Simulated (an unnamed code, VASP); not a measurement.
# Pd3PbC: VASP beside the unnamed code, part 3 of 3

Wanted: the spread between two codes on one cell, functional and k mesh. The cell is taken from a series of runs on this material, whose earlier steps may have relaxed, scaled, displaced or heated it; both programs get it as it stands.

VASP 6.6.1 and the unnamed code.

So far: Set-up; VASP: zone-centre phonons, PBEsol.

### Step 3. The unnamed code: zone-centre phonons, PBEsol

Level of this step: the unnamed code beside VASP: Kohn-Sham DFT, plane waves, PBEsol (unnamed code).

The unnamed code runs on its PAW soft_1 files.

The same cell, functional, mesh and smearing now go to the unnamed code, which takes its cutoff from its data sets.

File input.yaml:

```yaml
crystal:
  lattice:
    - [4.2162238628, 0.0, 0.0]
    - [0.0, 2.9923037527, 2.9806945901]
    - [0.0, -2.9923037527, 2.9806945901]
  atoms:
    - { symbol: Pd, position: [0.0, 0.4964635811, 0.4964635811] }
    - { symbol: Pd, position: [0.5, 0.4957142888, 0.0053174231] }
    - { symbol: Pd, position: [0.5, 0.0053174231, 0.4957142888] }
    - { symbol: Pb, position: [0.0, 0.9976389251, 0.9976389251] }
    - { symbol: C, position: [0.5, 0.5113053314, 0.5113053314] }
kpoints:
  mp_grid: { grid: [8, 8, 8] }
hamiltonian:
  xc: pbesol
  pseudopotentials: { kind: paw, paw: { folder: soft_1 }, xc_functional: pbe }
scf:
  occupations: { method: methfessel_paxton, width: 0.2 }
output:
  eigenvalues: true
phonons:
  method: dfpt
```

Run with:

```sh
$ dft run input.yaml --threads 4 --pin off --max-ram 10240MiB --backend cpu --events-out ev --progress --plain --runs-dir out
```

Numbers of over 12 decimals in the logs are rounded to 6 here.

The program printed:

```text
zone centre: on kpoints.mp_grid the ground state, and the responses unless they are solved on pairs of k-points, stand on 170 of the mesh's 512 k-points, reduced under 2 symmetry operations, with k and −k counted as one. Each operation leaves every solved displacement unchanged or reverses it
Engine: dft, aarch64-unknown-linux-gnu
Pseudopotentials: kind: paw
Pseudopotential: Pd, paw, valence charge 18, recommended cutoff 420 eV (normal), soft_1/Pd.paw
Pseudopotential: Pb, paw, valence charge 14, recommended cutoff 420 eV (normal), soft_1/Pb.paw
Pseudopotential: C, paw, valence charge 4, recommended cutoff 420 eV (normal), soft_1/C.paw
Functional definition: PBEsol
  exchange = pbesol_x
  correlation = pbesol_c
Crystal: 5 atoms, lattice volume = 75.210 Å³
Basis set: ecut = 420 eV, 1421 PW (Γ), exchange–correlation on 60×60×60 points (8 copies of the dense FFT grid, shifted against one another)
Bands: 44, of which v1, the nominal top of the filled ones, is band 36 counted from 1 (35 counted from 0)
Symmetry: 4 space group operations
k-points: 170 of 512 (irreducible under 2 space group operations, time reversal used)
Non-local potential: Pd, projectors of the file, l = 0: 2, l = 1: 2, l = 2: 2, l = 3: 1
Non-local potential: Pb, projectors of the file, l = 0: 2, l = 1: 2, l = 2: 2, l = 3: 1
Non-local potential: C, projectors of the file, l = 0: 2, l = 1: 2, l = 2: 1
PAW form: soft (Blöchl's): semilocal exchange-correlation on the pseudo side does not see the compensation charge
PAW frozen core: Pd, regenerated for the run's functional, and the local potential with it (the file was generated under x = pbe(κ = 0.804, μ = 0.219515), c = pbe(β = 0.066725))
PAW frozen core: Pb, regenerated for the run's functional, and the local potential with it (the file was generated under x = pbe(κ = 0.804, μ = 0.219515), c = pbe(β = 0.066725))
PAW frozen core: C, regenerated for the run's functional, and the local potential with it (the file was generated under x = pbe(κ = 0.804, μ = 0.219515), c = pbe(β = 0.066725))
PAW one-centre angular grid: Pd, 590 points (default); XC on 64 Gauss nodes
PAW one-centre angular grid: Pb, 590 points (default); XC on 64 Gauss nodes
PAW one-centre angular grid: C, 110 points (default); XC on 64 Gauss nodes
Initial density: superposition of atomic densities (chi_scale 0.1, normalization cell, long waves kept (reshape's long-wave potential 0.00 eV rms))
Initial wavefunctions: pseudopotential atomic-orbital guess
Functional: x = pbesol(κ = 0.804, μ = 0.123457), c = pbesol(β = 0.046)
SCF iter   1: F=—  HF=-32728.993418 eV  |F-HF|=—  |Δ(HF+E_count)|=         —  Δρ=1.73e-1  dr2=2.82e1  ethr=3.10e-3  ⟨swp⟩=6.4  Hψ=30129  notcnv=0
preconditioner: auto → Kerker (q_TF=auto, 2.709 Å⁻¹)  [metal: Δε(μ)=0.003 eV  Ē_g=11.083 eV  σ=0.200 eV  W_gap=0.01  n_scr=26 (ndim 8)  ℏωp=29.7 eV  f_vac=0.000  D(μ)=7.33/eV (n_scr^D=80)]
SCF iter   2: F=—  HF=-32724.620732 eV  |F-HF|=—  |Δ(HF+E_count)|=    4.37e0  S|Δr|=    0.00e0  Δρ=8.13e-2  dr2=6.72e0  ethr=3.10e-3  ⟨swp⟩=2.0  Hψ=15337  notcnv=0  defer=328
SCF iter   3: F=—  HF=-32723.206191 eV  |F-HF|=—  |Δ(HF+E_count)|=    1.41e0  S|Δr|=    0.00e0  Δρ=1.47e-2  dr2=2.02e-1  ethr=3.10e-3  ⟨swp⟩=2.0  Hψ=12330  notcnv=0  defer=337
SCF iter   4: F=—  HF=-32723.170047 eV  |F-HF|=—  |Δ(HF+E_count)|=   3.61e-2  S|Δr|=    0.00e0  Δρ=2.96e-3  dr2=3.85e-3  ethr=2.81e-4  ⟨swp⟩=1.2  Hψ=8956  notcnv=0  defer=337
SCF iter   5: F=—  HF=-32723.170287 eV  |F-HF|=—  |Δ(HF+E_count)|=   2.40e-4  S|Δr|=    0.00e0  Δρ=5.16e-4  dr2=2.61e-4  ethr=5.35e-6  ⟨swp⟩=2.1  Hψ=10749  notcnv=0  defer=337
SCF iter   6: F=—  HF=-32723.170281 eV  |F-HF|=—  |Δ(HF+E_count)|=   5.41e-6  S|Δr|=    0.00e0  Δρ=1.54e-4  dr2=3.06e-5  ethr=3.62e-7  ⟨swp⟩=2.0  Hψ=9839  notcnv=0  defer=337
SCF iter   7: F=—  HF=-32723.170274 eV  |F-HF|=—  |Δ(HF+E_count)|=   7.56e-6  S|Δr|=    0.00e0  Δρ=4.16e-5  dr2=2.73e-6  ethr=4.25e-8  ⟨swp⟩=2.2  Hψ=10250  notcnv=0  defer=337
SCF iter   8: F=—  HF=-32723.170275 eV  |F-HF|=—  |Δ(HF+E_count)|=   1.05e-6  S|Δr|=    0.00e0  Δρ=1.00e-5  dr2=5.98e-8  ethr=3.79e-9  ⟨swp⟩=2.1  Hψ=10855  notcnv=0  defer=337
SCF iter   9: F=—  HF=-32723.170275 eV  |F-HF|=—  |Δ(HF+E_count)|=   2.50e-9  S|Δr|=    0.00e0  Δρ=3.50e-6  dr2=8.45e-9  ethr=8.30e-11  ⟨swp⟩=2.1  Hψ=12170  notcnv=0  defer=337
SCF iter  10: F=—  HF=-32723.170275 eV  |F-HF|=—  |Δ(HF+E_count)|=  7.68e-10  S|Δr|=    0.00e0  Δρ=7.68e-7  dr2=3.75e-10  ethr=1.17e-11  ⟨swp⟩=2.3  Hψ=12288  notcnv=0  defer=337
SCF iter  11: F=—  HF=-32723.170275 eV  |F-HF|=—  |Δ(HF+E_count)|=  1.46e-11  S|Δr|=    0.00e0  Δρ=1.65e-7  dr2=1.85e-11  ethr=1.00e-12  ⟨swp⟩=2.1  Hψ=10271  notcnv=0  defer=337
SCF iter  12: F=-32723.170275 eV  HF=-32723.170275 eV  |F-HF|=7.28e-12  |Δ(HF+E_count)|=    0.00e0  S|Δr|=    0.00e0  Δρ=4.45e-8  dr2=2.21e-12  ethr=1.00e-12  ⟨swp⟩=12.2  Hψ=37138  notcnv=0
SCF 1 converged in 12 iterations: F = -32723.170275 eV  dr2 = 2.21e-12
  greatest PAW one-centre occupation: 0.999 electrons in one spin orbital (limit 2), on the Pd atom at site 2 (counted from 0), in its partial waves of l = 0
DFPT response loops at Γ: preconditioner auto → Kerker (q_TF=auto, 2.709 Å⁻¹) (partly filled bands, converged f_vac=0.000); β = 1.00, the filter's whole step (`scf.mixing.beta` (0.50) is not read by the response loops under this deck's `scf.mixing.preconditioner`; to damp them name `kerker` or `kerker_dos`, under which they read `scf.mixing.beta`, and type it under 1.00, their step now; both keys bind the ground state too); Broyden in place of MSR1
SCF converged after 12 iterations
Stability not checked: this state was not tested for a lower state beside it, because cold or Methfessel-Paxton smearing, or corrected tetrahedra, fill the levels in a way that the test cannot read (fill_not_monotonic; see scf.lower_state_search)
Free energy (F): -32723.170275 eV
Harris-Foulkes:  -32723.170275 eV  (|F-HF|=7.28e-12)
Internal energy: -32723.175182 eV  (E = F + TS)
E sigma→0 (E₀):  -32723.171502 eV
Entropy (-TS):   0.004907 eV (0.981 meV/atom)
Fermi energy:    17.344646 eV
--- Per-component energies (eV) ---
  E_band       = -480.201102
  E_kinetic    = 1725.051628
  E_local      = -7171.171698  (includes V_loc(G=0)·N_el)
  E_nonlocal   = 1452.178831
  E_hartree    = 2898.438020
  E_xc         = -663.736345
  E_vxc        = -720.161115  (∫ρ·V_xc dr)
  E_paw        = -21577.845982  (= ΣΔE_a)
  E_vpaw       = -1562.975507  (= ΣTr[D̂ρ^β])
  E_aug_tail   = 0.000647  (compensation charges beyond the density's cutoff)
  E_ewald      = -9387.081128
  E_core_change = 0.990846  (= ΣΔE_core)
  E_smearing   = 0.004907  (= −TS)
  E_closure    = -0.000000  (closes the sum)
  Σ components = -32723.170275   (vs F -32723.170275, Δ=0.00e0)
--- Band table (eV; the first three rows and the last of 170) ---
  k-point 0: bands = [... 32 lower, 16.1943, 16.2024, 16.2074, 16.2157, 17.7884, 18.9011, 18.9362, 18.9388, ... 4 higher]
  k-point 1: bands = [... 32 lower, 16.1289, 16.2017, 16.3819, 16.3963, 17.5680, 19.1337, 19.1579, 19.3101, ... 4 higher]
  k-point 2: bands = [... 32 lower, 15.8981, 16.2027, 16.8186, 16.8380, 17.6364, 19.6136, 19.6976, 19.7053, ... 4 higher]
  k-point 169: bands = [... 32 lower, 15.3327, 16.0755, 16.0868, 16.0880, 16.3957, 18.8849, 18.9081, 18.9182, ... 4 higher]
--- Phonons (Γ-DFPT): 12 representative perturbations + reference, on 170 of 512 k-points (Σ response iterations 42) ---
  k mesh reduced under 2 symmetry operations, with k and −k counted as one. Each operation leaves every solved displacement unchanged or reverses it
  ASR residual: 2.147e-5 → 0.000e0 eV/Å²; symmetrization residual: 3.009e-6 eV/Å²
  ASR residual per site (eV/Å²): 2.15e-5 1.55e-5 1.55e-5 9.50e-6 1.37e-5
  Γ frequencies (cm⁻¹): 0.00 0.00 0.00 19.70 42.87 50.04 69.37 69.57 71.56 98.27 98.41 101.71 311.50 318.93 320.40
  non-analytic LO–TO correction: not included (Born effective charges unavailable; polar crystals: no LO–TO splitting at Γ)
```

Wall time 2.9 min (4 threads of Arm Neoverse V2, shared host); peak memory 1.8 GiB.

Reading the cycles: dr2 is the Hartree energy of the density residual (eV), the measure of convergence; HF is the Harris–Foulkes estimate of the energy, which meets the free energy F at convergence.

### Step 4. Comparison

Known differences besides the potentials themselves: the data sets hold 72 valence electrons in the unnamed code (on its PAW soft_1 files) and 48 in VASP; the cutoff is 420 eV in the unnamed code and 600 eV in VASP; the unnamed code makes its cores anew for this functional, VASP keeps those of its PBE data sets. Total energies have different zeros and are not compared.

Both answers:

```csv
quantity,unnamed code,VASP,difference
optical mode 1 (cm⁻¹),19.7,33.4,-13.7
optical mode 2 (cm⁻¹),42.9,49.5,-6.7
optical mode 3 (cm⁻¹),50.0,49.7,+0.3
optical mode 4 (cm⁻¹),69.4,69.2,+0.26 %
optical mode 5 (cm⁻¹),69.6,71.5,-2.64 %
optical mode 6 (cm⁻¹),71.6,71.5,+0.04 %
optical mode 7 (cm⁻¹),98.3,99.1,-0.86 %
optical mode 8 (cm⁻¹),98.4,99.4,-0.97 %
optical mode 9 (cm⁻¹),101.7,102.2,-0.44 %
optical mode 10 (cm⁻¹),311.5,319.3,-2.43 %
optical mode 11 (cm⁻¹),318.9,325.5,-2.01 %
optical mode 12 (cm⁻¹),320.4,326.4,-1.83 %
```

Modes are paired by rising frequency, not by their patterns, so a pair may set unlike modes beside each other; they are those without the splitting of longitudinal modes.

### Step 5. Results

- r.m.s. difference of the optical zone-centre modes, each program's sorted by frequency (zone-centre phonons, PBEsol): 5.6 cm⁻¹
- difference in optical mode 5 (zone-centre phonons, PBEsol): -2.6 %

**Reading.** The r.m.s. difference of the optical zone-centre modes, each program's sorted by frequency is 5.6 cm⁻¹ (zone-centre phonons, PBEsol). The data sets hold unlike numbers of valence electrons (72 in the unnamed code and 48 in VASP), so part of the differences may come from the potentials. Among the rows given in per cent, the largest difference of the zone-centre phonons, PBEsol pair is in optical mode 5, -2.6 %. What causes the difference of the zone-centre phonons, PBEsol pair stays open here. How closely two codes agree says nothing of how well the functional describes the real material.

[Lines on the potential files, build, host, timing and source positions are cut from VASP's logs without a mark.]

[Logs are printed without paths, hosts, clocks, repeated set-up lines and the standing remarks that a program may print on its own settings, such as how far it seeks lower states.]

[Hosts, paths, dates, database ids (printed as entryN), source tags and the programs' standing remarks are cut or masked in the printed files.]

[VASP runs that did not converge can be left out without a line of their own.]
